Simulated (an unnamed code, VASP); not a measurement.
## C (Diamond) in two plane-wave programs

One calculation is typed for both programs; each brings its own data sets. How far apart do they land? The cell is taken from a series of runs on this material, whose earlier steps may have relaxed, scaled, displaced or heated it; both programs get it as it stands.

Main program and level: unnamed code; plane waves, with VASP 6.6.1 beside it; PBE.

## Step 1: Set-up

Symmetry: R-3m, No. 166, trigonal system. Conventional cell: a = 2.576 Å, b = 2.576 Å, c = 6.174 Å, α = 90.00°, β = 90.00°, γ = 120.00°. Nearest to C lie 4 C at 1.54 to 1.57 Å.

Coordinates:

```xyz
2
Lattice="-0.0262 1.7954 1.7954 1.7954 -0.0262 1.7954 1.7954 1.7954 -0.0262" Properties=species:S:1:pos:R:3 pbc="T T T"
C     1.7819    1.7819    1.7819
C     2.6738    2.6738    2.6738
```

## Step 2: VASP: zone-centre phonons, PBE, pair 1

Second derivatives magnify differences that forces hide, and they need a tight electronic threshold.

Lines of VASP's logs that name or quote its potential files are left out.

Contents of INCAR:

```
SYSTEM = C
PREC = Accurate
ENCUT = 600
EDIFF = 1E-08
NELM = 120
ISMEAR = 0
SIGMA = 0.01
LREAL = .FALSE.
ALGO = Normal
GGA = PE
NBANDS = 10
LORBIT = 11
LWAVE = .FALSE.
LCHARG = .FALSE.
ISIF = 2
IBRION = 8
LEPSILON = .TRUE.
LASPH = .TRUE.
GGA_COMPAT = .FALSE.
EFERMI = MIDGAP
KPAR = 2
```

Contents of POSCAR:

```
C
1.0
   -0.0261702144      1.7953606465      1.7953606465
    1.7953606465     -0.0261702144      1.7953606465
    1.7953606465      1.7953606465     -0.0261702144
C
2
Direct
    0.4998985548      0.4998985548      0.4998985548
    0.7501014452      0.7501014452      0.7501014452
```

Contents of KPOINTS:

```
Automatic mesh
0
Gamma
12 12 12
0 0 0
```

The projector-augmented-wave data sets are C (PBE family, release 64).

The run is started by

```sh
$ mpirun -np 2 vasp_std
```

Numbers of over 12 decimals in the logs are rounded to 6 here.

Output:

```text
[banner, memory and clock lines left out]
running    2 mpi-ranks, on    1 nodes
 distrk:  each k-point on    1 cores,    2 groups
 distr:  one band on    1 cores,    1 groups

 POSCAR found type information on POSCAR C
 POSCAR found :  1 types and       2 ions
 LDA part: xc-table for (Slater+PW92), standard interpolation
 POSCAR, INCAR and KPOINTS ok, starting setup
 FFT: planning ... GRIDC
 FFT: planning ... GRID_SOFT
 FFT: planning ... GRID
 WAVECAR not read
 entering main loop
       N       E                     dE             d eps       ncg     rms          rms(c)
DAV:   1     0.312629058429E+01    0.31263E+01   -0.52148E+03  3878   0.857E+02
DAV:   2    -0.182959028817E+02   -0.21422E+02   -0.20688E+02  5136   0.135E+02
DAV:   3    -0.187191952303E+02   -0.42329E+00   -0.42198E+00  4520   0.156E+01
DAV:   4    -0.187201805413E+02   -0.98531E-03   -0.98524E-03  4168   0.831E-01
DAV:   5    -0.187201818340E+02   -0.12926E-05   -0.12926E-05  4296   0.304E-02    0.524E+00
DAV:   6    -0.182988390995E+02    0.42134E+00   -0.23590E-01  3958   0.361E+00    0.312E+00
DAV:   7    -0.181569860292E+02    0.14185E+00   -0.28912E-01  4148   0.406E+00    0.687E-01
DAV:   8    -0.181586248808E+02   -0.16389E-02   -0.72489E-03  3978   0.683E-01    0.417E-02
DAV:   9    -0.181586625228E+02   -0.37642E-04   -0.64036E-05  4712   0.689E-02    0.229E-02
DAV:  10    -0.181586829597E+02   -0.20437E-04   -0.16282E-05  3992   0.382E-02    0.469E-03
DAV:  11    -0.181586830204E+02   -0.60681E-07   -0.36416E-07  4844   0.590E-03    0.705E-04
DAV:  12    -0.181586830135E+02    0.68454E-08   -0.13849E-08  3990   0.117E-03
   1 F= -.18158683E+02 E0= -.18158683E+02  d E =0.000000E+00
 Linear response reoptimize wavefunctions to high precision
DAV:   1    -0.181586830023E+02    0.11235E-07   -0.11615E-09  4148   0.330E-04
DAV:   2    -0.181586830023E+02   -0.20691E-10   -0.27656E-12  2104   0.161E-05
 Linear response G [H, r] |phi>, progress :
  Direction:   1
       N       E                     dE             d eps       ncg     rms
RMM:   1    -0.322052707765E+02   -0.32205E+02    0.39204E-01  8896   0.446E+01
RMM:   2    -0.306974719751E+02    0.15078E+01   -0.11161E+00  5952   0.916E+00
RMM:   3    -0.307072792950E+02   -0.98073E-02   -0.40573E-03  6325   0.564E-01
RMM:   4    -0.307073888782E+02   -0.10958E-03   -0.82121E-06  6675   0.472E-02
RMM:   5    -0.307073929937E+02   -0.41154E-05   -0.39993E-07  6565   0.548E-03
RMM:   6    -0.307073933721E+02   -0.37847E-06   -0.34929E-06  6289   0.136E-03
RMM:   7    -0.307073934262E+02   -0.54061E-07   -0.39923E-06  5094   0.935E-04
RMM:   8    -0.307073934408E+02   -0.14584E-07   -0.39289E-06  4794   0.887E-04
RMM:   9    -0.307073934504E+02   -0.96443E-08   -0.42783E-06  4359   0.880E-04
RMM:  10    -0.307073934521E+02   -0.16287E-08   -0.58490E-06  3639   0.878E-04
 Linear response G [H, r] |phi>, progress :
  Direction:   2
       N       E                     dE             d eps       ncg     rms
RMM:   1    -0.368178500368E+02   -0.36818E+02   -0.60298E+01  9048   0.431E+01
RMM:   2    -0.331685416992E+02    0.36493E+01   -0.76640E-01  5990   0.780E+00
RMM:   3    -0.331728520956E+02   -0.43104E-02   -0.42035E-03  6358   0.470E-01
RMM:   4    -0.331728720912E+02   -0.19996E-04   -0.88887E-04  6819   0.400E-02
RMM:   5    -0.331728742211E+02   -0.21300E-05   -0.87946E-04  6701   0.445E-03
RMM:   6    -0.331728747411E+02   -0.51997E-06   -0.88431E-04  6462   0.128E-03
RMM:   7    -0.331728747497E+02   -0.86065E-08   -0.88436E-04  5242   0.948E-04
RMM:   8    -0.331728748486E+02   -0.98834E-07   -0.88514E-04  5048   0.924E-04
RMM:   9    -0.331728751500E+02   -0.30145E-06   -0.88773E-04  4759   0.918E-04
RMM:  10    -0.331728658725E+02    0.92775E-05   -0.79326E-04  4045   0.914E-04
 Linear response G [H, r] |phi>, progress :
  Direction:   3
       N       E                     dE             d eps       ncg     rms
RMM:   1    -0.252895175570E+02   -0.25290E+02    0.26616E+01  8686   0.421E+01
RMM:   2    -0.240784113660E+02    0.12111E+01   -0.96119E-01  5975   0.838E+00
RMM:   3    -0.240881094942E+02   -0.96981E-02   -0.46017E-03  6449   0.534E-01
RMM:   4    -0.240882085763E+02   -0.99082E-04   -0.22431E-04  6705   0.451E-02
RMM:   5    -0.240882108654E+02   -0.22891E-05   -0.19298E-04  6671   0.526E-03
RMM:   6    -0.240882110187E+02   -0.15335E-06   -0.19395E-04  6237   0.134E-03
RMM:   7    -0.240882110165E+02    0.22228E-08   -0.19458E-04  5037   0.925E-04
RMM:   8    -0.240882110375E+02   -0.20971E-07   -0.19589E-04  4742   0.885E-04
RMM:   9    -0.240882110128E+02    0.24707E-07   -0.19329E-04  4305   0.874E-04
RMM:  10    -0.240882074518E+02    0.35610E-05   -0.15435E-04  3560   0.871E-04
 Linear response to external field (no local field effect), progress :
  Direction:   1
       N       E                     dE             d eps       ncg     rms          rms(c)
RMM:   1    -0.175073194348E+00   -0.17507E+00   -0.65435E-01  8435   0.224E+00
RMM:   2    -0.179594361352E+00   -0.45212E-02   -0.11069E-03  6030   0.276E-01
RMM:   3    -0.179598675844E+00   -0.43145E-05   -0.31340E-06  6142   0.116E-02
RMM:   4    -0.179598693637E+00   -0.17793E-07   -0.15343E-08  6084   0.785E-04
RMM:   5    -0.179598693708E+00   -0.71657E-10   -0.30455E-09  4523   0.695E-05
 change of polarisation eV/A/(eV/A) component  1 :     0.359     0.062     0.015
 dielectric tensor                  component  1 :     6.496     0.950     0.227
 Linear response to external field (no local field effect), progress :
  Direction:   2
       N       E                     dE             d eps       ncg     rms          rms(c)
RMM:   1    -0.192947576216E+00   -0.19295E+00   -0.71545E-01  8517   0.237E+00
RMM:   2    -0.197905138548E+00   -0.49576E-02   -0.12436E-03  6091   0.296E-01
RMM:   3    -0.197910187416E+00   -0.50489E-05   -0.40951E-06  6195   0.125E-02
RMM:   4    -0.197910213825E+00   -0.26409E-07   -0.24141E-08  6198   0.912E-04
RMM:   5    -0.197910213856E+00   -0.31539E-10   -0.57162E-09  4663   0.802E-05
 change of polarisation eV/A/(eV/A) component  2 :     0.062     0.396    -0.095
 dielectric tensor                  component  2 :     0.950     7.056    -1.452
 Linear response to external field (no local field effect), progress :
  Direction:   3
       N       E                     dE             d eps       ncg     rms          rms(c)
RMM:   1    -0.113615243470E+00   -0.11362E+00   -0.42499E-01  8623   0.185E+00
RMM:   2    -0.116705149575E+00   -0.30899E-02   -0.75920E-04  6058   0.223E-01
RMM:   3    -0.116708488610E+00   -0.33390E-05   -0.26665E-06  6182   0.102E-02
RMM:   4    -0.116708505457E+00   -0.16846E-07   -0.12867E-08  6190   0.739E-04
RMM:   5    -0.116708505521E+00   -0.64656E-10   -0.87635E-10  4619   0.695E-05
 change of polarisation eV/A/(eV/A) component  3 :     0.015    -0.095     0.233
 dielectric tensor                  component  3 :     0.227    -1.452     4.571
 Linear response to external field, progress :
  Direction:   1
       N       E                     dE             d eps       ncg     rms          rms(c)
RMM:   1    -0.160543299578E+00   -0.16054E+00   -0.59824E-01 21556   0.215E+00
RMM:   2    -0.164734965106E+00   -0.41917E-02   -0.10376E-03 15213   0.265E-01    0.743E-01
RMM:   3    -0.164252942817E+00    0.48202E-03   -0.67514E-04 15395   0.204E-01    0.443E-01
RMM:   4    -0.173261123315E+00   -0.90082E-02   -0.10520E-03 15294   0.264E-01    0.384E-02
RMM:   5    -0.173967359053E+00   -0.70624E-03   -0.13347E-05 15566   0.290E-02    0.693E-03
RMM:   6    -0.174080151772E+00   -0.11279E-03   -0.75283E-07 16061   0.720E-03    0.220E-03
RMM:   7    -0.174101505749E+00   -0.21354E-04   -0.15082E-07 15711   0.376E-03    0.162E-04
RMM:   8    -0.174102721170E+00   -0.12154E-05   -0.15896E-09 15307   0.194E-04    0.634E-05
RMM:   9    -0.174102919139E+00   -0.19797E-06   -0.10794E-09 13570   0.918E-05    0.689E-06
 change of polarisation eV/A/(eV/A) component  1 :     0.322     0.046    -0.058
 dielectric tensor                  component  1 :     5.931     0.708    -0.882
 Linear response to external field, progress :
  Direction:   2
       N       E                     dE             d eps       ncg     rms          rms(c)
RMM:   1    -0.160541038652E+00   -0.16054E+00   -0.59822E-01 21561   0.215E+00
RMM:   2    -0.164734795184E+00   -0.41938E-02   -0.10362E-03 15219   0.265E-01    0.743E-01
RMM:   3    -0.164252759302E+00    0.48204E-03   -0.67470E-04 15393   0.204E-01    0.443E-01
RMM:   4    -0.173260925797E+00   -0.90082E-02   -0.10515E-03 15297   0.264E-01    0.384E-02
RMM:   5    -0.173967002797E+00   -0.70608E-03   -0.13341E-05 15562   0.290E-02    0.693E-03
RMM:   6    -0.174079946259E+00   -0.11294E-03   -0.75679E-07 16057   0.720E-03    0.221E-03
RMM:   7    -0.174101319289E+00   -0.21373E-04   -0.15467E-07 15707   0.377E-03    0.162E-04
RMM:   8    -0.174102520069E+00   -0.12008E-05   -0.43086E-09 15291   0.197E-04    0.633E-05
RMM:   9    -0.174102718861E+00   -0.19879E-06   -0.37871E-09 13594   0.955E-05    0.695E-06
 change of polarisation eV/A/(eV/A) component  2 :     0.027     0.322    -0.039
 dielectric tensor                  component  2 :     0.418     5.931    -0.592
 Linear response to external field, progress :
  Direction:   3
       N       E                     dE             d eps       ncg     rms          rms(c)
RMM:   1    -0.160551771380E+00   -0.16055E+00   -0.59833E-01 21563   0.215E+00
RMM:   2    -0.164734994626E+00   -0.41832E-02   -0.10361E-03 15214   0.265E-01    0.743E-01
RMM:   3    -0.164252964014E+00    0.48203E-03   -0.67421E-04 15389   0.204E-01    0.443E-01
RMM:   4    -0.173261254179E+00   -0.90083E-02   -0.10511E-03 15296   0.264E-01    0.384E-02
RMM:   5    -0.173967328032E+00   -0.70607E-03   -0.13344E-05 15560   0.290E-02    0.693E-03
RMM:   6    -0.174080151847E+00   -0.11282E-03   -0.75102E-07 16054   0.719E-03    0.221E-03
RMM:   7    -0.174101500043E+00   -0.21348E-04   -0.15076E-07 15710   0.376E-03    0.162E-04
RMM:   8    -0.174102721866E+00   -0.12218E-05   -0.15816E-09 15295   0.194E-04    0.634E-05
RMM:   9    -0.174102919905E+00   -0.19804E-06   -0.10797E-09 13552   0.918E-05    0.687E-06
 change of polarisation eV/A/(eV/A) component  3 :     0.046    -0.057     0.322
 dielectric tensor                  component  3 :     0.703    -0.877     5.931
 Linear response DOF=           1
 Linear response progress:
  Degree of freedom:   1/  1
       N       E                     dE             d eps       ncg     rms          rms(c)
RMM:   1    -0.118284931186E+00   -0.11828E+00   -0.79630E-03 23088   0.204E+00
RMM:   2    -0.110090168021E+00    0.81948E-02   -0.23494E-03 14506   0.389E-01    0.166E-01
RMM:   3    -0.110303163622E+00   -0.21300E-03   -0.18919E-04 14500   0.931E-02    0.931E-02
RMM:   4    -0.110995849987E+00   -0.69269E-03   -0.19434E-04 14289   0.973E-02    0.135E-02
RMM:   5    -0.110947321884E+00    0.48528E-04   -0.24538E-06 15578   0.130E-02    0.303E-03
RMM:   6    -0.110929710646E+00    0.17611E-04   -0.10232E-06 15515   0.265E-03    0.527E-04
RMM:   7    -0.110926653384E+00    0.30573E-05    0.31747E-07 15959   0.585E-04    0.990E-05
RMM:   8    -0.110926103001E+00    0.55038E-06    0.82233E-07 16293   0.167E-04    0.319E-05
RMM:   9    -0.110925986370E+00    0.11663E-06    0.90587E-07 16307   0.115E-04    0.378E-06
RMM:  10    -0.110925990041E+00   -0.36718E-08    0.93073E-07 15748   0.746E-05    0.814E-07
RMM:  11    -0.110925995924E+00   -0.58831E-08    0.91662E-07 13997   0.712E-05    0.102E-07
RMM:  12    -0.110925999411E+00   -0.34866E-08    0.90798E-07  7920   0.700E-05    0.182E-08
 first order change of Fermi-energy  -0.47217E+01
 force on displaced ion       1 direction 1 : -34.271  -1.112  -1.112
 Born effective charge ion    1 direction 1 :  -0.000   0.000   0.000
 Born effective charges drift removed
 Linear response finished
```

Hardware: 2 MPI ranks of AMD EPYC 7R43 (Zen 3), shared host.

Parts of OUTCAR (step 2):

```text
ion  position               nearest neighbor table
   1  0.500  0.500  0.500-   2 1.54   2 1.57   2 1.57   2 1.57
   2  0.750  0.750  0.750-   1 1.54   1 1.57   1 1.57   1 1.57

  LATTYP: Found a trigonal (rhomboedric) cell.
 ALAT       =     2.5391582428
 COS(alpha) =     0.4853718570

 Subroutine GETGRP returns: Found 12 space group operations
 (whereof  6 operations were pure point group operations)

The static configuration has the point symmetry C_3v.
 The point group associated with its full space group is D_3d.

 Found    189 irreducible k-points:

   k-points           NKPTS =    189   k-points in BZ     NKDIM =    189   number of bands    NBANDS=     10

   dimension x,y,z NGX =    20 NGY =   20 NGZ =   20
   dimension x,y,z NGXF=    40 NGYF=   40 NGZF=   40

   ENCUT  =  600.0 eV  44.10 Ry    6.64 a.u.   5.07  5.07  5.07*2*pi/ulx,y,z

   NELECT =       8.0000    total number of electrons

 k-points in reciprocal lattice and weights: Automatic mesh
   0.00000000  0.00000000  0.00000000       0.001
   0.08333333  0.00000000  0.00000000       0.003
   0.16666667  0.00000000  0.00000000       0.003
   0.25000000 -0.00000000 -0.00000000       0.003
   0.33333333  0.00000000  0.00000000       0.003
   0.41666667  0.00000000  0.00000000       0.003
   0.50000000 -0.00000000 -0.00000000       0.002
   0.08333333  0.08333333 -0.00000000       0.003
   0.16666667  0.08333333 -0.00000000       0.007
[...]
-0.41666667  0.50000000  0.41666667       0.003
   0.50000000  0.50000000  0.50000000       0.001

 average (electrostatic) potential at core
       1 -45.9867       2 -45.9867

  Total       -1.1111607     -1.1111607     -1.1111607      0.5547954      0.5547954      0.5547954
  in kB     -150.5253092   -150.5253092   -150.5253092     75.1563166     75.1563166     75.1563166
  external PRESSURE =    -150.5253092 kB  Pullay stress =       0.0000000 kB

  energy-cutoff  :      600.00
  volume of cell :       11.83
      direct lattice vectors                 reciprocal lattice vectors
    -0.026170214  1.795360647  1.795360647    -0.272479106  0.276509671  0.276509671
     1.795360647 -0.026170214  1.795360647     0.276509671 -0.272479106  0.276509671
     1.795360647  1.795360647 -0.026170214     0.276509671  0.276509671 -0.272479106

 POSITION                                       TOTAL-FORCE (eV/Angst)
 -----------------------------------------------------------------------------------
      1.78191      1.78191      1.78191        -0.003854     -0.003854     -0.003854
      2.67377      2.67377      2.67377         0.003854      0.003854      0.003854
 -----------------------------------------------------------------------------------
    total drift:                               -0.000000      0.000000     -0.000000

 MACROSCOPIC STATIC DIELECTRIC TENSOR (including local field effects in DFT)
 ------------------------------------------------------
           5.931139    -0.086918    -0.086918
          -0.086918     5.931139    -0.086918
          -0.086918    -0.086918     5.931139
 ------------------------------------------------------

 PIEZOELECTRIC TENSOR (including local field effects)  for field in x, y, z        (C/m^2)
          XX          YY          ZZ          XY          YZ          ZX
  --------------------------------------------------------------------------------
  x     0.00000     0.00000    -0.00000    -0.00000    -0.00000     0.00000
  y    -0.00000    -0.00000    -0.00000     0.00000     0.00000     0.00000
  z    -0.00000     0.00000     0.00000     0.00000     0.00000     0.00000

 BORN EFFECTIVE CHARGES (including local field effects) (in |e|, cummulative output)
 ---------------------------------------------------------------------------------
 ion    1
    1    -0.00000     0.00000     0.00000
    2    -0.00000    -0.00000    -0.00000
    3    -0.00000    -0.00000     0.00000
 ion    2
    1     0.00000     0.00000    -0.00000
    2     0.00000     0.00000     0.00000
    3     0.00000     0.00000     0.00000

 Eigenvectors and eigenvalues of the dynamical matrix
 ----------------------------------------------------

   1 f  =   38.538902 THz   242.147061 2PiTHz 1285.519388 cm-1   159.384019 meV
             X         Y         Z           dx          dy          dz
      1.781914  1.781914  1.781914     0.408248    0.408248    0.408248
      2.673775  2.673775  2.673775    -0.408248   -0.408248   -0.408248

   2 f  =   36.734507 THz   230.809713 2PiTHz 1225.331248 cm-1   151.921644 meV
             X         Y         Z           dx          dy          dz
      1.781914  1.781914  1.781914     0.500000   -0.500000    0.000000
      2.673775  2.673775  2.673775    -0.500000    0.500000   -0.000000

   3 f  =   36.734507 THz   230.809713 2PiTHz 1225.331248 cm-1   151.921644 meV
             X         Y         Z           dx          dy          dz
      1.781914  1.781914  1.781914     0.288675    0.288675   -0.577350
      2.673775  2.673775  2.673775    -0.288675   -0.288675    0.577350

   4 f  =    0.000000 THz     0.000002 2PiTHz    0.000012 cm-1     0.000001 meV
             X         Y         Z           dx          dy          dz
      1.781914  1.781914  1.781914    -0.011969    0.034528    0.706162
      2.673775  2.673775  2.673775    -0.011969    0.034528    0.706162

   5 f/i=    0.000000 THz     0.000001 2PiTHz    0.000006 cm-1     0.000001 meV
             X         Y         Z           dx          dy          dz
      1.781914  1.781914  1.781914     0.586822   -0.393431    0.029183
      2.673775  2.673775  2.673775     0.586822   -0.393431    0.029183

   6 f/i=    0.000000 THz     0.000003 2PiTHz    0.000014 cm-1     0.000002 meV
             X         Y         Z           dx          dy          dz
      1.781914  1.781914  1.781914     0.394331    0.586532   -0.021995
      2.673775  2.673775  2.673775     0.394331    0.586532   -0.021995

 MACROSCOPIC STATIC DIELECTRIC TENSOR IONIC CONTRIBUTION
 ------------------------------------------------------
           0.000000     0.000000     0.000000
           0.000000     0.000000     0.000000
           0.000000     0.000000     0.000000
 ------------------------------------------------------

 ELASTIC MODULI CONTR FROM IONIC RELAXATION (kBar)
 Direction    XX          YY          ZZ          XY          YZ          ZX
 --------------------------------------------------------------------------------
 XX          -5.6754     -5.5163     -5.5163     -7.8318     -7.5577     -7.5897
 YY          -5.5163     -5.6754     -5.5163     -7.5897     -7.8318     -7.5577
 ZZ          -5.5163     -5.5163     -5.6754     -7.5577     -7.5897     -7.8318
 XY          -7.8318     -7.5897     -7.5577    -10.8170    -10.3936    -10.3936
 YZ          -7.5577     -7.8318     -7.5897    -10.3936    -10.8170    -10.3936
 ZX          -7.5897     -7.5577     -7.8318    -10.3936    -10.3936    -10.8170
 --------------------------------------------------------------------------------

 PIEZOELECTRIC TENSOR IONIC CONTR  for field in x, y, z        (C/m^2)
          XX          YY          ZZ          XY          YZ          ZX
  --------------------------------------------------------------------------------
  x    -0.00000    -0.00000     0.00000    -0.00000    -0.00000     0.00000
  y    -0.00000    -0.00000    -0.00000    -0.00000    -0.00000    -0.00000
  z    -0.00000    -0.00000    -0.00000    -0.00000    -0.00000    -0.00000
```

(Part 1 of 3 ends here.)

[Lines on the potential files, build, host, timing and source positions are cut from VASP's logs without a mark.]

[Logs are printed without paths, hosts, clocks, repeated set-up lines and the standing remarks that a program may print on its own settings, such as how far it seeks lower states.]

[Hosts, paths, dates, database ids (printed as entryN), source tags and the programs' standing remarks are cut or masked in the printed files.]

[VASP runs that did not converge can be left out without a line of their own.]
